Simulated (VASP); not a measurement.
# Mo3Pt (Pmm2) in VASP: a series of runs

Mo3Pt is run at these levels: PBEsol; tasks: single point.

All numbers are computed with VASP 6.6.1; they aren't measurements. Logs are shortened: lines on timing, memory, paths and dates and some standing lists are left out, and cuts for length are marked.

## 1. The cell of the first run

Symmetry: Pmm2, No. 25, orthorhombic system. Conventional cell: a = 3.974 Å, b = 3.974 Å, c = 3.974 Å, α = 90.00°, β = 90.00°, γ = 90.00°. Mo (site symmetry mm2) has 8 Mo at 2.67 to 2.95 Å and 4 Pt at 2.81 Å within 3.5 Å. Mo (site symmetry mm2) has 8 Mo at 2.67 to 2.95 Å and 4 Pt at 2.67 to 2.95 Å within 3.5 Å. Mo (site symmetry mm2) has 8 Mo at 2.81 to 2.82 Å and 4 Pt at 2.81 Å within 3.7 Å. Pt (site symmetry mm2) has 12 Mo at 2.67 to 2.95 Å within 3.5 Å.

## 2. Single point, PBEsol

Contents of INCAR:

```
ALGO = Normal ; EDIFF = 1E-6
ENCUT = 500 ; GGA = PS
GGA_COMPAT = False ; ISIF = 2
ISMEAR = 1 ; LASPH = True
LCHARG = False ; LREAL = False
LWAVE = False ; NBANDS = 34
NELM = 120 ; PREC = Accurate
SIGMA = 0.1
```

Contents of KPOINTS:

```
k-points
0
Gamma
  5 5 5
```

Contents of POSCAR:

```
Mo3Pt
1.0
    3.9739840000      0.0000000000      0.0000000000
    0.0000000000      3.9739840000      0.0000000000
    0.0000000000      0.0000000000      3.9739840000
Mo Pt
3 1
Direct
    0.0000000000      0.5000000000      0.5000000000
    0.4496726711      0.0000000000      0.5000000000
    0.5000000000      0.5000000000      0.0000000000
    0.0000000000      0.0000000000      0.0000000000
```

Potentials or basis: VASP PAW PBE potentials, release 64 (Mo_sv, Pt).

Run with:

```
cat potpaw_PBE.64/Mo_sv/POTCAR potpaw_PBE.64/Pt/POTCAR > POTCAR
mpirun -np 1 vasp_std > vasp.out
```

OUTCAR:

```text
EDIFF = 1E-6
   ENCUT = 500
   GGA = PS
   ISIF = 2
   ISMEAR = 1
   LASPH = True
   LREAL = False
   NELM = 120
   PREC = Accurate

 ion  position               nearest neighbor table
   1  0.000  0.500  0.500-   2 2.67   2 2.67   4 2.81   3 2.81   4 2.81   3 2.81   4 2.81   4 2.81
                             3 2.81   3 2.81   2 2.95   2 2.95
   2  0.450  0.000  0.500-   1 2.67   4 2.67   4 2.67   1 2.67   3 2.82   3 2.82   3 2.82   3 2.82
                             1 2.95   4 2.95   4 2.95   1 2.95
   3  0.500  0.500  0.000-   1 2.81   4 2.81   1 2.81   4 2.81   1 2.81   4 2.81   1 2.81   4 2.81
                             2 2.82   2 2.82   2 2.82   2 2.82
   4  0.000  0.000  0.000-   2 2.67   2 2.67   3 2.81   1 2.81   1 2.81   1 2.81   3 2.81   1 2.81
                             3 2.81   3 2.81   2 2.95   2 2.95

  LATTYP: Found a simple cubic cell.
 ALAT       =     3.9739840000

  Lattice vectors:

 A1 = (   3.9739840000,   0.0000000000,   0.0000000000)
 A2 = (   0.0000000000,   3.9739840000,   0.0000000000)
 A3 = (   0.0000000000,   0.0000000000,   3.9739840000)

Analysis of symmetry for initial positions (statically):
=====================================================================
 Subroutine PRICEL returns:
 Original cell was already a primitive cell.

 Routine SETGRP: Setting up the symmetry group for a
 simple cubic supercell.

 Subroutine GETGRP returns: Found  4 space group operations
 (whereof  4 operations were pure point group operations)
 out of a pool of 48 trial point group operations.

The static configuration has the point symmetry C_2v.

Analysis of symmetry for dynamics (positions and initial velocities):
=====================================================================
 Subroutine PRICEL returns:
 Original cell was already a primitive cell.

 Routine SETGRP: Setting up the symmetry group for a
 simple cubic supercell.

 Subroutine GETGRP returns: Found  4 space group operations
 (whereof  4 operations were pure point group operations)
 out of a pool of 48 trial point group operations.

The dynamic configuration has the point symmetry C_2v.

 Subroutine INISYM returns: Found  4 space group operations
 (whereof  4 operations are pure point group operations),
 and found     1 'primitive' translations

----------------------------------------------------------------------------------------

                                     Primitive cell

  volume of cell :      62.7593

  direct lattice vectors                    reciprocal lattice vectors
     3.973984000  0.000000000  0.000000000     0.251636645  0.000000000  0.000000000
     0.000000000  3.973984000  0.000000000     0.000000000  0.251636645  0.000000000
     0.000000000  0.000000000  3.973984000     0.000000000  0.000000000  0.251636645

  length of vectors
     3.973984000  3.973984000  3.973984000     0.251636645  0.251636645  0.251636645

  position of ions in fractional coordinates (direct lattice)
     0.000000000  0.500000000  0.500000000
     0.449672671  0.000000000  0.500000000
     0.500000000  0.500000000  0.000000000
     0.000000000  0.000000000  0.000000000

  ion indices of the primitive-cell ions
   primitive index   ion index
                 1           1
                 2           2
                 3           3
                 4           4

----------------------------------------------------------------------------------------

 KPOINTS: k-points

Automatic generation of k-mesh.
 Grid dimensions read from file:
 generate k-points for:    5    5    5

 Generating k-lattice:

  Cartesian coordinates                     Fractional coordinates (reciprocal lattice)
     0.050327329  0.000000000  0.000000000     0.200000000  0.000000000  0.000000000
     0.000000000  0.050327329  0.000000000     0.000000000  0.200000000  0.000000000
     0.000000000  0.000000000  0.050327329     0.000000000  0.000000000  0.200000000

  Length of vectors
     0.050327329  0.050327329  0.050327329

  Shift w.r.t. Gamma in fractional coordinates (k-lattice)
     0.000000000  0.000000000  0.000000000

 Subroutine IBZKPT returns following result:
 ===========================================

 Found     27 irreducible k-points:

 Following reciprocal coordinates:
            Coordinates               Weight
  0.000000  0.000000  0.000000      1.000000
  0.200000  0.000000  0.000000      2.000000
  0.000000  0.200000  0.000000      2.000000
  0.000000  0.000000  0.200000      2.000000
  0.400000  0.000000  0.000000      2.000000
  0.000000  0.400000  0.000000      2.000000
[... 16 lines left out ...]
  0.200000  0.200000  0.400000      8.000000
  0.400000  0.400000  0.200000      8.000000
 [... further k-points ...]
   k-points           NKPTS =     27   k-points in BZ     NKDIM =     27   number of bands    NBANDS=     34
   number of dos      NEDOS =    301   number of ions     NIONS =      4
   total plane-waves  NPLWV =  27000
   dimension x,y,z NGX =    30 NGY =   30 NGZ =   30
   dimension x,y,z NGXF=    60 NGYF=   60 NGZF=   60
   ions per type =               3   1
   NGX,Y,Z   is equivalent  to a cutoff of  12.55, 12.55, 12.55 a.u.
   NGXF,Y,Z  is equivalent  to a cutoff of  25.10, 25.10, 25.10 a.u.
 SYSTEM =  unknown system
   PREC   = accura    normal or accurate (medium, high low for compatibility)
   ISTART =      0    job   : 0-new  1-cont  2-samecut
   ICHARG =      2    charge: 1-file 2-atom 10-const
   ISPIN  =      1    spin polarized calculation?
   LNONCOLLINEAR =      F non collinear calculations
   LSORBIT =      F    spin-orbit coupling
   LASPH  =      T    aspherical Exc in radial PAW
   ENCUT  =  500.0 eV  36.75 Ry    6.06 a.u.   7.25  7.25  7.25*2*pi/ulx,y,z
   NELM   =    120;   NELMIN=  2; NELMDL= -5     # of ELM steps
   EDIFF  = 0.1E-05   stopping-criterion for ELM
   LREAL  =      F    real-space projection
   EDIFFG = 0.1E-04   stopping-criterion for IOM
   NSW    =      0    number of steps for IOM
   IBRION =     -1    ionic relax: 0-MD 1-quasi-New 2-CG
   NFREE  =      0    steps in history (QN), initial steepest desc. (CG)
   ISIF   =      2    stress and relaxation
   ISYM   =      2    0-nonsym 1-usesym 2-fastsym
   POTIM  = 0.5000    time-step for ionic-motion
   TEBEG  =    0.0;   TEEND  =   0.0 temperature during run
   PSTRESS=    0.0 pullay stress
   NELECT =      52.0000    total number of electrons
   NUPDOWN=      -1.0000    fix difference up-down
   EMIN   =  10.00;   EMAX   =-10.00  energy-range for DOS
   EFERMI =   0.00;   METHOD = LEGACY
   ISMEAR =     1;   SIGMA  =   0.10  broadening in eV -4-tet -1-fermi 0-gaus
   EFERMI_NEDOS =   21; number of points for ismear=-14 and -15
   IALGO  =     38    algorithm
   IMIX   =      4    mixing-type and parameters
     AMIX     =   0.40;   BMIX     =  1.00
     AMIX_MAG =   1.60;   BMIX_MAG =  1.00
  volume/ion in A,a.u.               =      15.69       105.88
  Fermi-wavevector in a.u.,A,eV,Ry     =   1.537623  2.905686 32.168038  2.364284
  Thomas-Fermi vector in A             =   2.644106
   LORBIT       =      0    0 simple, 1 ext, 2 COOP (PROOUT), +10 PAW based schemes
   GGA     = PS    functional components
   LHFCALC =     F    Hartree Fock is set to
   AEXX    =    0.0000 exact exchange contribution
   IVDW    =     0    specifies the selected vdW correction
   LEPSILON=     F    determine dielectric tensor
   LRPA    =     F    only Hartree local field effects (RPA)
 non-spin polarized calculation
 Methfessel and Paxton  Order N= 1 SIGMA  =   0.10
  energy-cutoff  :      500.00
  volume of cell :       62.76
 maximum number of plane-waves:      1599
 NGX is ok and might be reduce to    30
   NGX = 15   NGY = 15   NGZ = 15

 number of electron      52.0000018 magnetization

 Free energy of the ion-electron system (eV)
  ---------------------------------------------------
  ext. energy  EPLUGINS =         0.00000000
  ---------------------------------------------------
  free energy    TOTEN  =       -42.48822160 eV

  energy without entropy =      -42.49013943  energy(sigma->0) =      -42.48886088

 E-fermi :  11.6544     XC(G=0): -13.4660

 val. band max:       11.6261720623   @ k =   0.0000   0.2000   0.2000
 cond. band min:      11.7084535909   @ k =   0.4000   0.4000   0.4000
 fundamental gap:      0.0822815286
 Fermi energy:        11.6544422956

 k-point     1 :       0.0000    0.0000    0.0000
  band No.  band energies     occupation
      1     -49.0457      2.00000
      2     -48.8049      2.00000
      3     -48.7775      2.00000
      4     -23.5157      2.00000
      5     -23.4973      2.00000
      6     -23.4889      2.00000
[... 26 lines left out ...]
     33      16.1064      0.00000
     34      16.1779      0.00000

 k-point     2 :       0.2000    0.0000    0.0000
  band No.  band energies     occupation
      1     -49.0262      2.00000
      2     -48.8196      2.00000
      3     -48.7820      2.00000
      4     -23.4718      2.00000
      5     -23.4413      2.00000
      6     -23.4259      2.00000
[... 26 lines left out ...]
     33      15.1799      0.00000
     34      16.2175      0.00000

 k-point     3 :       0.0000    0.2000    0.0000
  band No.  band energies     occupation
      1     -49.0235      2.00000
      2     -48.8173      2.00000
      3     -48.7871      2.00000
      4     -23.4807      2.00000
      5     -23.4416      2.00000
      6     -23.4277      2.00000
[... 26 lines left out ...]
     33      15.3118      0.00000
     34      16.3421      0.00000
[... 704 lines left out ...]
 k-point    23 :       0.2000    0.2000    0.4000
  band No.  band energies     occupation
      1     -48.9500      2.00000
      2     -48.8708      2.00000
      3     -48.8054      2.00000
      4     -23.5184      2.00000
      5     -23.3045      2.00000
      6     -23.2652      2.00000
[... 26 lines left out ...]
     33      14.8574      0.00000
     34      15.5462      0.00000

 k-point    24 :       0.4000    0.4000    0.2000
  band No.  band energies     occupation
      1     -48.9124      2.00000
      2     -48.8682      2.00000
      3     -48.8449      2.00000
      4     -23.5717      2.00000
      5     -23.4504      2.00000
      6     -23.2752      2.00000
[... 26 lines left out ...]
     33      14.9809      0.00000
     34      15.8633      0.00000

 [... further k-points ...]
[... 5 lines left out ...]
  --------------------------------------------------------------------------------------
  -------------------------------------------------------------------------------------
  Total       -3.2867842     -3.0123909     -2.9901066      0.0000000      0.0000000      0.0000000
  in kB      -83.9080119    -76.9030498    -76.3341557      0.0000000      0.0000000      0.0000000
  external PRESSURE =     -79.0484058 kB  Pullay stress =       0.0000000 kB

 VOLUME and BASIS-vectors are now :
 -----------------------------------------------------------------------------
  energy-cutoff  :      500.00
  volume of cell :       62.76
      direct lattice vectors                 reciprocal lattice vectors
     3.973984000  0.000000000  0.000000000     0.251636645  0.000000000  0.000000000
     0.000000000  3.973984000  0.000000000     0.000000000  0.251636645  0.000000000
     0.000000000  0.000000000  3.973984000     0.000000000  0.000000000  0.251636645

 POSITION                                       TOTAL-FORCE (eV/Angst)
 -----------------------------------------------------------------------------------
      0.00000      1.98699      1.98699        -0.881151      0.000000      0.000000
      1.78699      0.00000      1.98699         1.803754      0.000000      0.000000
      1.98699      1.98699      0.00000        -0.075975      0.000000      0.000000
      0.00000      0.00000      0.00000        -0.846628      0.000000      0.000000
 -----------------------------------------------------------------------------------
    total drift:                               -0.000110      0.000000     -0.000000

  FREE ENERGIE OF THE ION-ELECTRON SYSTEM (eV)
  ---------------------------------------------------
  free  energy   TOTEN  =       -42.4882215981 eV

  energy  without entropy=      -42.4901394314  energy(sigma->0) =      -42.48886088
```

It took 47 s on 1 thread of Intel Xeon Platinum 8488C (Sapphire Rapids), shared host; peak memory 0.19 GiB.

What came out:

```yaml
Free_energy: -42.4882 eV
Pressure: -7.9 GPa
Largest_force: 1.804 eV/Å
Band_gap_on_the_k_mesh: zero (band 26 reaches 14.39 eV, above the bottom of band 27 at 11.22 eV)
```

Forces on the atoms (eV/Å):
```
Mo  -0.881  0.000  0.000
Mo   1.804  0.000  0.000
Mo  -0.076  0.000  0.000
Pt  -0.847  0.000  0.000
```

Levels at points of the mesh, in eV from the Fermi level:
| k point | band 22 | band 23 | band 24 | band 25 | band 26 | band 27 | band 28 | band 29 | band 30 | band 31 |
| --- | --- | --- | --- | --- | --- | --- | --- | --- | --- | --- |
| (0.00, 0.00, 0.00) | -1.64 | 0.22 | 0.36 | 2.67 | 2.74 | 2.81 | 2.83 | 3.12 | 3.33 | 3.36 |

Caveat: the PAW data sets were made with another functional, which shifts forces and pressure a little; spin-orbit coupling is left out, which moves the levels of the heavy elements.

## 3. Single point, PBEsol

Contents of INCAR:

```
  PREC = Accurate
  ENCUT = 500
  EDIFF = 1E-6
  ISMEAR = 1
  SIGMA = 0.1
  LREAL = F
  LASPH = T
  NELM = 120
  ALGO = Normal
  ISIF = 2
  LWAVE = F
  LCHARG = T
  GGA = PS
  LELF = T
  LVHAR = T
  NBANDS = 34
  GGA_COMPAT = F
```

Contents of KPOINTS:

```
Automatic mesh
0
Gamma
  5 5 5
```

POSCAR: that of step 2 with these lines changed.

```diff
@@ -9,3 +9,3 @@
     0.0000000000      0.5000000000      0.5000000000
-    0.4496726711      0.0000000000      0.5000000000
+    0.5503273289      0.0000000000      0.5000000000
     0.5000000000      0.5000000000      0.0000000000
```

Potentials or basis: VASP PAW PBE potentials, release 64 (Mo_sv, Pt).

Run with:

```
cat potpaw_PBE.64/Mo_sv/POTCAR potpaw_PBE.64/Pt/POTCAR > POTCAR
mpirun -np 1 vasp_std > vasp.out
```

It took 40 s on 1 thread of Intel Xeon Platinum 8488C (Sapphire Rapids), shared host; peak memory 0.19 GiB.

It converged, with:

```yaml
Free_energy: -42.4882 eV
Pressure: -7.9 GPa
Largest_force: 1.804 eV/Å
Band_gap_on_the_k_mesh: zero (band 26 reaches 14.39 eV, above the bottom of band 27 at 11.22 eV)
```

Forces on the atoms (eV/Å):
```
Mo   0.881  0.000  0.000
Mo  -1.804  0.000  0.000
Mo   0.076  0.000  0.000
Pt   0.847  0.000  0.000
```

Stress tensor (GPa, compression positive):
```
-8.39  0.00  0.00
 0.00 -7.69  0.00
 0.00  0.00 -7.63
```

Levels at points of the mesh, in eV from the Fermi level:
```csv
k point,band 22,band 23,band 24,band 25,band 26,band 27,band 28,band 29,band 30,band 31
"(0.00, 0.00, 0.00)",-1.64,0.22,0.36,2.67,2.74,2.81,2.83,3.12,3.33,3.36
```

Caveat: the PAW data sets were made with another functional, which shifts forces and pressure a little; spin-orbit coupling is left out, which moves the levels of the heavy elements.
